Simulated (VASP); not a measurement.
# Si (P6/mmm) in VASP: notebook

Runs on Si. Level: PBE. Tasks: single point.

Everything below comes from runs of VASP 6.6.1. Logs are shortened: lines on timing, memory, paths and dates and some standing lists are left out, and cuts for length are marked.

## 1. The cell of the first run

The structure is hexagonal, space group P6/mmm (No. 191). Conventional cell: a = 2.621 Å, b = 2.621 Å, c = 2.466 Å, α = 90.00°, β = 90.00°, γ = 120.00°. Within 3.3 Å of Si (site symmetry 6/mmm) lie 8 Si at 2.47 to 2.62 Å.

## 2. Single point, PBE

File INCAR:

```
  PREC = Accurate
  ENCUT = 500
  EDIFF = 1E-6
  ISMEAR = 0
  SIGMA = 0.018000000000000002
  LREAL = F
  LASPH = T
  NELM = 120
  ALGO = Normal
  ISIF = 2
  LWAVE = F
  LCHARG = F
  GGA = PE
  NBANDS = 8
  GGA_COMPAT = F
```

File KPOINTS:

```
Automatic mesh
0
Gamma
  12 12 11
```

File POSCAR:

```
Si
1.0
    2.6205428149      0.0000000000      0.0000000000
   -1.3102714075      2.2694566494      0.0000000000
    0.0000000000      0.0000000000      2.4663543900
Si
1
Direct
    0.0000000000      0.0000000000      0.0000000000
```

Potentials or basis: VASP PAW PBE potentials, release 64 (Si).

Run with:

```
$ cat potpaw_PBE.64/Si/POTCAR > POTCAR
$ mpirun -np 1 vasp_std > vasp.out
```

OUTCAR:

```text
PREC = Accurate
   ENCUT = 500
   EDIFF = 1E-6
   ISMEAR = 0
   LREAL = F
   LASPH = T
   NELM = 120
   ISIF = 2
   GGA = PE

 ion  position               nearest neighbor table
   1  0.000  0.000  0.000-

  LATTYP: Found a hexagonal cell.
 ALAT       =     2.6205428149
 C/A-ratio  =     0.9411616463

  Lattice vectors:

 A1 = (   2.6205428149,   0.0000000000,   0.0000000000)
 A2 = (  -1.3102714075,   2.2694566494,   0.0000000000)
 A3 = (   0.0000000000,   0.0000000000,   2.4663543900)

Analysis of symmetry for initial positions (statically):
=====================================================================
 Subroutine PRICEL returns:
 Original cell was already a primitive cell.

 Routine SETGRP: Setting up the symmetry group for a
 hexagonal supercell.

 Subroutine GETGRP returns: Found 24 space group operations
 (whereof 24 operations were pure point group operations)
 out of a pool of 24 trial point group operations.

The static configuration has the point symmetry D_6h.

Analysis of symmetry for dynamics (positions and initial velocities):
=====================================================================
 Subroutine PRICEL returns:
 Original cell was already a primitive cell.

 Routine SETGRP: Setting up the symmetry group for a
 hexagonal supercell.

 Subroutine GETGRP returns: Found 24 space group operations
 (whereof 24 operations were pure point group operations)
 out of a pool of 24 trial point group operations.

The dynamic configuration has the point symmetry D_6h.

 Subroutine INISYM returns: Found 24 space group operations
 (whereof 24 operations are pure point group operations),
 and found     1 'primitive' translations

----------------------------------------------------------------------------------------

                                     Primitive cell

  volume of cell :      14.6679

  direct lattice vectors                    reciprocal lattice vectors
     2.620542815  0.000000000  0.000000000     0.381600329  0.220317053  0.000000000
    -1.310271407  2.269456649  0.000000000     0.000000000  0.440634105  0.000000000
     0.000000000  0.000000000  2.466354390     0.000000000  0.000000000  0.405456736

  length of vectors
     2.620542815  2.620542815  2.466354390     0.440634105  0.440634105  0.405456736

  position of ions in fractional coordinates (direct lattice)
     0.000000000  0.000000000  0.000000000

  ion indices of the primitive-cell ions
   primitive index   ion index
                 1           1

----------------------------------------------------------------------------------------

 KPOINTS: Automatic mesh

Automatic generation of k-mesh.
 Grid dimensions read from file:
 generate k-points for:   12   12   11

 Generating k-lattice:

  Cartesian coordinates                     Fractional coordinates (reciprocal lattice)
     0.031800027  0.018359754  0.000000000     0.083333333  0.000000000  0.000000000
     0.000000000  0.036719509  0.000000000     0.000000000  0.083333333  0.000000000
     0.000000000  0.000000000  0.036859703     0.000000000  0.000000000  0.090909091

  Length of vectors
     0.036719509  0.036719509  0.036859703

  Shift w.r.t. Gamma in fractional coordinates (k-lattice)
     0.000000000  0.000000000  0.000000000

 Subroutine IBZKPT returns following result:
 ===========================================

 Found    114 irreducible k-points:

 Following reciprocal coordinates:
            Coordinates               Weight
  0.000000  0.000000  0.000000      1.000000
  0.083333  0.000000  0.000000      6.000000
  0.166667  0.000000  0.000000      6.000000
  0.250000  0.000000  0.000000      6.000000
  0.333333  0.000000  0.000000      6.000000
  0.416667  0.000000  0.000000      6.000000
[... 16 lines left out ...]
  0.250000  0.000000  0.090909     12.000000
  0.333333  0.000000  0.090909     12.000000
 [... further k-points ...]
   k-points           NKPTS =    114   k-points in BZ     NKDIM =    114   number of bands    NBANDS=      8
   number of dos      NEDOS =    301   number of ions     NIONS =      1
   total plane-waves  NPLWV =   7200
   dimension x,y,z NGX =    20 NGY =   20 NGZ =   18
   dimension x,y,z NGXF=    40 NGYF=   40 NGZF=   36
   ions per type =               1
   NGX,Y,Z   is equivalent  to a cutoff of  12.69, 12.69, 12.13 a.u.
   NGXF,Y,Z  is equivalent  to a cutoff of  25.38, 25.38, 24.27 a.u.
 SYSTEM =  unknown system
   PREC   = accura    normal or accurate (medium, high low for compatibility)
   ISTART =      0    job   : 0-new  1-cont  2-samecut
   ICHARG =      2    charge: 1-file 2-atom 10-const
   ISPIN  =      1    spin polarized calculation?
   LNONCOLLINEAR =      F non collinear calculations
   LSORBIT =      F    spin-orbit coupling
   LASPH  =      T    aspherical Exc in radial PAW
   ENCUT  =  500.0 eV  36.75 Ry    6.06 a.u.   4.78  4.78  4.50*2*pi/ulx,y,z
   NELM   =    120;   NELMIN=  2; NELMDL= -5     # of ELM steps
   EDIFF  = 0.1E-05   stopping-criterion for ELM
   LREAL  =      F    real-space projection
[... 7 lines left out ...]
   TEBEG  =    0.0;   TEEND  =   0.0 temperature during run
   PSTRESS=    0.0 pullay stress
   NELECT =       4.0000    total number of electrons
   NUPDOWN=      -1.0000    fix difference up-down
   EMIN   =  10.00;   EMAX   =-10.00  energy-range for DOS
   EFERMI =   0.00;   METHOD = LEGACY
   ISMEAR =     0;   SIGMA  =   0.02  broadening in eV -4-tet -1-fermi 0-gaus
   EFERMI_NEDOS =   21; number of points for ismear=-14 and -15
   IALGO  =     38    algorithm
   IMIX   =      4    mixing-type and parameters
     AMIX     =   0.40;   BMIX     =  1.00
     AMIX_MAG =   1.60;   BMIX_MAG =  1.00
  volume/ion in A,a.u.               =      14.67        98.98
  Fermi-wavevector in a.u.,A,eV,Ry     =   1.061627  2.006184 15.334472  1.127052
  Thomas-Fermi vector in A             =   2.197050
   LORBIT       =      0    0 simple, 1 ext, 2 COOP (PROOUT), +10 PAW based schemes
   GGA     = PE    functional components
   LHFCALC =     F    Hartree Fock is set to
   AEXX    =    0.0000 exact exchange contribution
   IVDW    =     0    specifies the selected vdW correction
   LEPSILON=     F    determine dielectric tensor
   LRPA    =     F    only Hartree local field effects (RPA)
 non-spin polarized calculation
 Gauss-broadening in eV      SIGMA  =   0.02
  energy-cutoff  :      500.00
  volume of cell :       14.67
 maximum number of plane-waves:       393
 NGX is ok and might be reduce to    20
   NGX =  9   NGY =  9   NGZ =  9

 number of electron       4.0000000 magnetization

 Free energy of the ion-electron system (eV)
  ---------------------------------------------------
  ext. energy  EPLUGINS =         0.00000000
  ---------------------------------------------------
  free energy    TOTEN  =        -5.11796770 eV

  energy without entropy =       -5.11781467  energy(sigma->0) =       -5.11789119

 E-fermi :   9.6520     XC(G=0): -11.0682

 val. band max:        9.6506956144   @ k =   0.3333   0.2500   0.4545
 cond. band min:       9.7101747744   @ k =   0.4167   0.1667   0.0000
 fundamental gap:      0.0594791600
 Fermi energy:         9.6520273612

 k-point     1 :       0.0000    0.0000    0.0000
  band No.  band energies     occupation
      1      -4.4459      2.00000
      2      17.1957      0.00000
      3      17.7033      0.00000
      4      20.0714      0.00000
      5      20.0714      0.00000
      6      21.9742      0.00000
      7      21.9742      0.00000
      8      27.3360      0.00000

 k-point     2 :       0.0833    0.0000    0.0000
  band No.  band energies     occupation
      1      -4.2508      2.00000
      2      16.3899      0.00000
      3      17.8669      0.00000
      4      18.9398      0.00000
      5      18.9509      0.00000
      6      22.0296      0.00000
      7      23.4435      0.00000
      8      29.1739      0.00000

 k-point     3 :       0.1667    0.0000    0.0000
  band No.  band energies     occupation
      1      -3.6668      2.00000
      2      13.7824      0.00000
      3      17.5098      0.00000
      4      18.0150      0.00000
      5      18.3565      0.00000
      6      22.1766      0.00000
      7      25.8794      0.00000
      8      30.9723      0.00000

 k-point     4 :       0.2500    0.0000    0.0000
  band No.  band energies     occupation
      1      -2.6983      2.00000
      2      10.6588      0.00000
      3      16.3551      0.00000
      4      17.3367      0.00000
      5      19.1660      0.00000
      6      22.8038      0.00000
      7      28.6806      0.00000
      8      30.7401      0.00000

 k-point     5 :       0.3333    0.0000    0.0000
  band No.  band energies     occupation
      1      -1.3530      2.00000
      2       7.6564      2.00000
      3      15.5228      0.00000
      4      16.7474      0.00000
      5      20.2779      0.00000
      6      23.9461      0.00000
      7      28.3025      0.00000
      8      31.7204      0.00000
[... 177 lines left out ...]
 k-point    22 :       0.1667    0.0000    0.0909
  band No.  band energies     occupation
      1      -3.4740      2.00000
      2      13.4597      0.00000
      3      15.7566      0.00000
      4      17.6685      0.00000
      5      19.8879      0.00000
      6      23.6512      0.00000
      7      26.0201      0.00000
      8      30.4243      0.00000

 k-point    23 :       0.2500    0.0000    0.0909
  band No.  band energies     occupation
      1      -2.5063      2.00000
      2      10.7705      0.00000
      3      15.7319      0.00000
      4      16.5159      0.00000
      5      19.1711      0.00000
      6      24.7820      0.00000
      7      28.7005      0.00000
      8      28.8054      0.00000

 k-point    24 :       0.3333    0.0000    0.0909
  band No.  band energies     occupation
      1      -1.1622      2.00000
      2       7.8205      2.00000
      3      15.6848      0.00000
      4      16.0581      0.00000
      5      19.1401      0.00000
      6      25.9221      0.00000
      7      26.4505      0.00000
      8      31.7405      0.00000

 [... further k-points ...]
[... 5 lines left out ...]
  --------------------------------------------------------------------------------------
  -------------------------------------------------------------------------------------
  Total        0.1156359      0.1156359      0.5962082     -0.0000000     -0.0000000      0.0000000
  in kB       12.6309071     12.6309071     65.1238209     -0.0000000     -0.0000000      0.0000000
  external PRESSURE =      30.1285450 kB  Pullay stress =       0.0000000 kB

 VOLUME and BASIS-vectors are now :
 -----------------------------------------------------------------------------
  energy-cutoff  :      500.00
  volume of cell :       14.67
      direct lattice vectors                 reciprocal lattice vectors
     2.620542815  0.000000000  0.000000000     0.381600329  0.220317053  0.000000000
    -1.310271407  2.269456649  0.000000000     0.000000000  0.440634105  0.000000000
     0.000000000  0.000000000  2.466354390     0.000000000  0.000000000  0.405456736

 POSITION                                       TOTAL-FORCE (eV/Angst)
 -----------------------------------------------------------------------------------
      0.00000      0.00000      0.00000         0.000000      0.000000      0.000000
 -----------------------------------------------------------------------------------
    total drift:                                0.000000      0.000000      0.000000

  FREE ENERGIE OF THE ION-ELECTRON SYSTEM (eV)
  ---------------------------------------------------
  free  energy   TOTEN  =        -5.1179677024 eV

  energy  without entropy=       -5.1178146714  energy(sigma->0) =       -5.11789119
```

Run time: 8.9 s. Hardware: 1 thread of Intel Xeon Platinum 8488C (Sapphire Rapids), shared host; peak memory 0.12 GiB.

What came out:

- Free energy: -5.1180 eV
- Pressure: 3.0 GPa
- Band gap on the k mesh: zero (band 2 reaches 17.20 eV, above the bottom of band 3 at 5.11 eV)

Levels at points of the mesh, in eV from the Fermi level:
| k point | band 1 | band 2 | band 3 | band 4 | band 5 | band 6 |
| --- | --- | --- | --- | --- | --- | --- |
| (0.00, 0.00, 0.00) | -14.10 | 7.54 | 8.05 | 10.42 | 10.42 | 12.32 |
| (0.50, 0.00, 0.00) | -7.59 | -6.77 | 5.20 | 6.56 | 12.94 | 15.21 |

[end of part 1 of 2]
